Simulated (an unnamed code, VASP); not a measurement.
# NaH: VASP beside the unnamed code, part 2 of 2

Wanted: the spread between two codes on one cell, functional and k mesh. The cell is taken from a series of VASP runs on this material, whose earlier steps may have relaxed, scaled or displaced it; both programs get it as it stands. Other levels of theory on this material are compared in a session of their own.

VASP 6.6.1 and the unnamed code.

So far. Step 2 (VASP: band structure, PBE): The run ends at a pressure of -1.20 GPa.

## 5. VASP: band structure, r2SCAN

Level of this step: r2SCAN; plane waves and PAW (Na_pv, H) (VASP).

The same path points are solved in both programs, so levels can be compared one by one.

INCAR

```
SYSTEM = NaH
PREC = Accurate
ENCUT = 350
EDIFF = 1E-06
NELM = 100
ISMEAR = 0
SIGMA = 0.03
LREAL = .FALSE.
ALGO = Normal
METAGGA = R2SCAN
LASPH = .TRUE.
NBANDS = 16
LORBIT = 11
LWAVE = .FALSE.
LCHARG = .FALSE.
KPAR = 4
```

POSCAR

```
NaH
1.0
    0.0000000000      2.4400000000      2.4400000000
    2.4400000000      0.0000000000      2.4400000000
    2.4400000000      2.4400000000      0.0000000000
Na H
1 1
Direct
    0.0000000000      0.0000000000      0.0000000000
    0.5000000000      0.5000000000      0.5000000000
```

KPOINTS

```
Automatic mesh
0
Gamma
8 8 8
0 0 0
```

KPOINTS_OPT

```
Line mode
10
Line-mode
Reciprocal
  0.00000000   0.00000000   0.00000000 GAMMA
  0.50000000   0.00000000   0.50000000 X

  0.50000000   0.00000000   0.50000000 X
  0.50000000   0.25000000   0.75000000 W

  0.50000000   0.25000000   0.75000000 W
  0.37500000   0.37500000   0.75000000 K

  0.37500000   0.37500000   0.75000000 K
  0.00000000   0.00000000   0.00000000 GAMMA

  0.00000000   0.00000000   0.00000000 GAMMA
  0.50000000   0.50000000   0.50000000 L

  0.50000000   0.50000000   0.50000000 L
  0.62500000   0.25000000   0.62500000 U

  0.62500000   0.25000000   0.62500000 U
  0.50000000   0.25000000   0.75000000 W

  0.50000000   0.25000000   0.75000000 W
  0.50000000   0.50000000   0.50000000 L

  0.50000000   0.50000000   0.50000000 L
  0.37500000   0.37500000   0.75000000 K

  0.62500000   0.25000000   0.62500000 U
  0.50000000   0.00000000   0.50000000 X
```

Potentials, in the order of the species: Na_pv and H (PBE family, release 64).

Started as:

```
> mpirun -np 4 vasp_std
```

Numbers of over 12 decimals in the logs are rounded to 6 here.

Output:

```text
[banner, memory and clock lines left out]
running    4 mpi-ranks, on    1 nodes
[...]
|                                                                             |
|               ----> ADVICE to this user running VASP <----                  |
|                                                                             |
|     You enforced a specific xc type in the INCAR file but a different       |
|     [... a line on the potential file left out ...]
|     I HOPE YOU KNOW WHAT YOU ARE DOING!                                     |
|                                                                             |

 LDA part: xc-table for (None), standard interpolation
 POSCAR, INCAR and KPOINTS ok, starting setup
[...]
entering main loop
       N       E                     dE             d eps       ncg     rms          rms(c)
DAV:   1     0.449315836694E+02    0.44932E+02   -0.33151E+03   968   0.408E+02
DAV:   2    -0.662012325900E+01   -0.51552E+02   -0.50084E+02  1048   0.166E+02
[...]
DAV:  12    -0.758980820557E+01   -0.13310E-04   -0.13727E-07   888   0.218E-03    0.868E-04
DAV:  13    -0.758980963114E+01   -0.14256E-05   -0.71124E-08   632   0.279E-03    0.341E-04
DAV:  14    -0.758980954256E+01    0.88578E-07   -0.37918E-09   600   0.324E-04
   1 F= -.75898095E+01 E0= -.75898095E+01  d E =-.239299E-30
 Start KPOINTS_OPT (optional k-point list driver)
k-point batch [1-29\100]
       N       E                     dE             ncg
DAV:   1    -0.287606612673E+04   -0.92930E+04      960
DAV:   2    -0.434824017844E+04   -0.14722E+04     1040
DAV:   3    -0.439741293967E+04   -0.49173E+02     1232
DAV:   4    -0.439767425021E+04   -0.26131E+00     1080
DAV:   5    -0.439767611817E+04   -0.18680E-02     1264
DAV:   6    -0.439767614104E+04   -0.22868E-04     1104
DAV:   7    -0.439767614134E+04   -0.29605E-06     1088
[...]
k-point batch [88-100\100]
       N       E                     dE             ncg
DAV:   1     0.241365969321E+04   -0.50090E+04      424
DAV:   2     0.170360449820E+04   -0.71006E+03      456
DAV:   3     0.167917249792E+04   -0.24432E+02      584
DAV:   4     0.167905401348E+04   -0.11848E+00      448
DAV:   5     0.167905321689E+04   -0.79659E-03      616
DAV:   6     0.167905320766E+04   -0.92311E-05      464
DAV:   7     0.167905320754E+04   -0.11436E-06      520
```

OUTCAR, selected parts (step 5):

```text
  Total       -0.3545558     -0.3545558     -0.3545558      0.0000000     -0.0000000     -0.0000000
  in kB      -19.5522034    -19.5522034    -19.5522034      0.0000000     -0.0000000     -0.0000000
  external PRESSURE =     -19.5522034 kB  Pullay stress =       0.0000000 kB

  FREE ENERGIE OF THE ION-ELECTRON SYSTEM (eV)
  ---------------------------------------------------
  free  energy   TOTEN  =        -7.5898095426 eV

  energy  without entropy=       -7.5898095426  energy(sigma->0) =       -7.58980954

[... 3 parts as in an earlier step ...]

[... 1 further part left out ...]
[key lines of the parts left out:]
E-fermi :  -1.2989
```

The run ends at a pressure of -1.96 GPa.

## 6. The unnamed code: band structure, r2SCAN

The same cell, functional, mesh and smearing now go to the unnamed code, which takes its cutoff from its data sets.

The cell is taken from a series of VASP runs on this material, whose earlier steps may have relaxed, scaled or displaced it; both programs get it as it stands.

input.yaml

```yaml
crystal:
  lattice:
    - [0.0, 2.44, 2.44]
    - [2.44, 0.0, 2.44]
    - [2.44, 2.44, 0.0]
  atoms:
    - { symbol: Na, position: [0.0, 0.0, 0.0] }
    - { symbol: H, position: [0.5, 0.5, 0.5] }
hamiltonian:
  xc: r2scan
  pseudopotentials: { kind: paw }
kpoints:
  mp_grid: { grid: [8, 8, 8] }
  band_path:
    path:
      - [0.0, 0.0, 0.0]
      - [0.16667, 0.0, 0.16667]
      - [0.33333, 0.0, 0.33333]
      - [0.5, 0.0, 0.5]
      - [0.5, 0.08333, 0.58333]
      - [0.5, 0.19444, 0.69444]
      - [0.5, 0.25, 0.75]
      - [0.45833, 0.29167, 0.75]
      - [0.40278, 0.34722, 0.75]
      - [0.375, 0.375, 0.75]
      - [0.20833, 0.20833, 0.41667]
      - [0.08333, 0.08333, 0.16667]
      - [0.0, 0.0, 0.0]
      - [0.22222, 0.22222, 0.22222]
      - [0.38889, 0.38889, 0.38889]
      - [0.5, 0.5, 0.5]
      - [0.51389, 0.47222, 0.51389]
      - [0.55556, 0.38889, 0.55556]
      - [0.61111, 0.27778, 0.61111]
      - [0.61111, 0.25, 0.63889]
      - [0.56944, 0.25, 0.68056]
      - [0.51389, 0.25, 0.73611]
      - [0.5, 0.27778, 0.72222]
      - [0.5, 0.38889, 0.61111]
      - [0.5, 0.47222, 0.52778]
      - [0.48611, 0.48611, 0.52778]
      - [0.43056, 0.43056, 0.63889]
      - [0.38889, 0.38889, 0.72222]
      - [0.59722, 0.19444, 0.59722]
      - [0.55556, 0.11111, 0.55556]
      - [0.5, 0.0, 0.5]
    npoints: 1
scf:
  occupations: { method: gaussian, width: 0.03 }
  n_extra_bands: 7
output:
  forces: true
  stress: true
  eigenvalues: true
  write_density: true
  write_potential: true
  elf: true
  volumetric_format: npy
```

Started as:

```
> dft run input.yaml --threads 2 --pin off --max-ram 4608MiB --backend cpu --events-out ev --progress --plain --runs-dir out
```

Output:

```text
[...]
Crystal: 2 atoms, lattice volume = 29.054 Å³
Basis set: ecut = 500 eV, 725 PW (Γ), exchange–correlation on 108×108×108 points (64 copies of the dense FFT grid, shifted against one another)
Bands: 12, of which v1, the nominal top of the filled ones, is band 5 counted from 1 (4 counted from 0)
Symmetry: 48 space group operations
[...]
k-points: 29 of 512
[...]
k-point 0: bands = [... 1 lower, -22.5052, -22.5052, -22.5052, -3.1362, 11.5088, 16.7137, 16.7137, 16.7137, ... 3 higher]
  k-point 1: bands = [... 1 lower, -22.5172, -22.5066, -22.5066, -2.8723, 10.5410, 14.0390, 15.7686, 15.7686, ... 3 higher]
  k-point 2: bands = [... 1 lower, -22.5459, -22.5100, -22.5100, -2.1255, 8.1213, 12.5928, 14.9153, 14.9153, ... 3 higher]
  k-point 28: bands = [... 1 lower, -22.5544, -22.5544, -22.5344, 0.3599, 6.8957, 6.8957, 9.3881, 17.6365, ... 3 higher]
[key lines of the parts left out:]
SCF converged after 6 iterations
Free energy (F): -1505.130632 eV
Fermi energy:    2.513307 eV
P = ⅓ Tr σ = -1.1672 GPa (-11.672 kbar)
```

Elapsed: 3.3 s, on 2 threads of Arm Neoverse N1, shared host; peak memory 0.32 GiB.

## 7. Differences

What differs besides the data sets and the points named for the pairs above, as far as they apply: VASP keeps PBE cores, the unnamed code makes them for the functional; the cutoff is 500 eV in the unnamed code and 350 eV in VASP. Total energies have different zeros and are not compared.

Both answers:

| quantity | unnamed code | VASP | difference |
| --- | --- | --- | --- |
| pressure (GPa) | -1.17 | -1.96 | +0.79 |
| gap over the path points (eV) | 4.307 | 4.313 | -0.007 |

Levels at points of the path, from each program's valence-band top (eV; 1 filled, then empty):

| k (reciprocal lattice) | unnamed code | VASP |
| --- | --- | --- |
| 0.000 0.000 0.000 | -3.50 11.15 16.35 16.35 | -3.47 11.20 16.14 16.14 |
| 0.167 0.000 0.167 | -2.88 9.42 13.55 13.56 | -2.86 9.44 13.41 13.50 |
| 0.333 0.000 0.333 | -1.32 6.64 11.43 11.77 | -1.31 6.64 11.30 11.76 |
| 0.500 0.000 0.500 | -0.16 5.11 10.72 11.18 | -0.16 5.12 10.59 11.19 |
| 0.500 0.083 0.583 | -0.12 5.26 9.12 10.28 | -0.12 5.28 9.08 10.30 |
| 0.500 0.194 0.694 | -0.02 5.97 7.25 9.18 | -0.02 5.97 7.23 9.20 |
| 0.500 0.250 0.750 | 0.00 6.54 6.54 9.03 | 0.00 6.53 6.53 9.05 |
| 0.458 0.292 0.750 | -0.03 6.14 6.88 9.42 | -0.03 6.14 6.87 9.43 |
| 0.403 0.347 0.750 | -0.10 5.85 6.93 11.02 | -0.10 5.86 6.92 11.01 |
| 0.375 0.375 0.750 | -0.11 5.82 6.92 11.78 | -0.11 5.82 6.92 11.77 |

Among the levels compared at these points, filled levels agree within 23 meV and empty ones within 218 meV.

## 8. Outcome

```json
{"difference in gap over the path points (band structure, PBE)": "0.0074 eV", "difference in pressure (band structure, PBE)": "0.55 GPa", "difference in gap over the path points (band structure, r2SCAN)": "-0.0066 eV", "difference in pressure (band structure, r2SCAN)": "0.79 GPa"}
```

What this shows: The difference in pressure is 0.79 GPa (band structure, r2SCAN), within the 1 GPa picked in this series as the mark of a large difference. 9 further runs of this series are not shown here. Such differences can come from data sets, numerical settings and the points named under the comparisons, not from the functional's error against experiment.

[Lines on the potential files, build, host, timing and source positions are cut from VASP's logs without a mark.]

[Logs are printed without paths, hosts, clocks, repeated set-up lines and the standing remarks that a program may print on its own settings, such as how far it seeks lower states.]

[Hosts, paths, dates, database ids (printed as entryN), source tags and the programs' standing remarks are cut or masked in the printed files.]
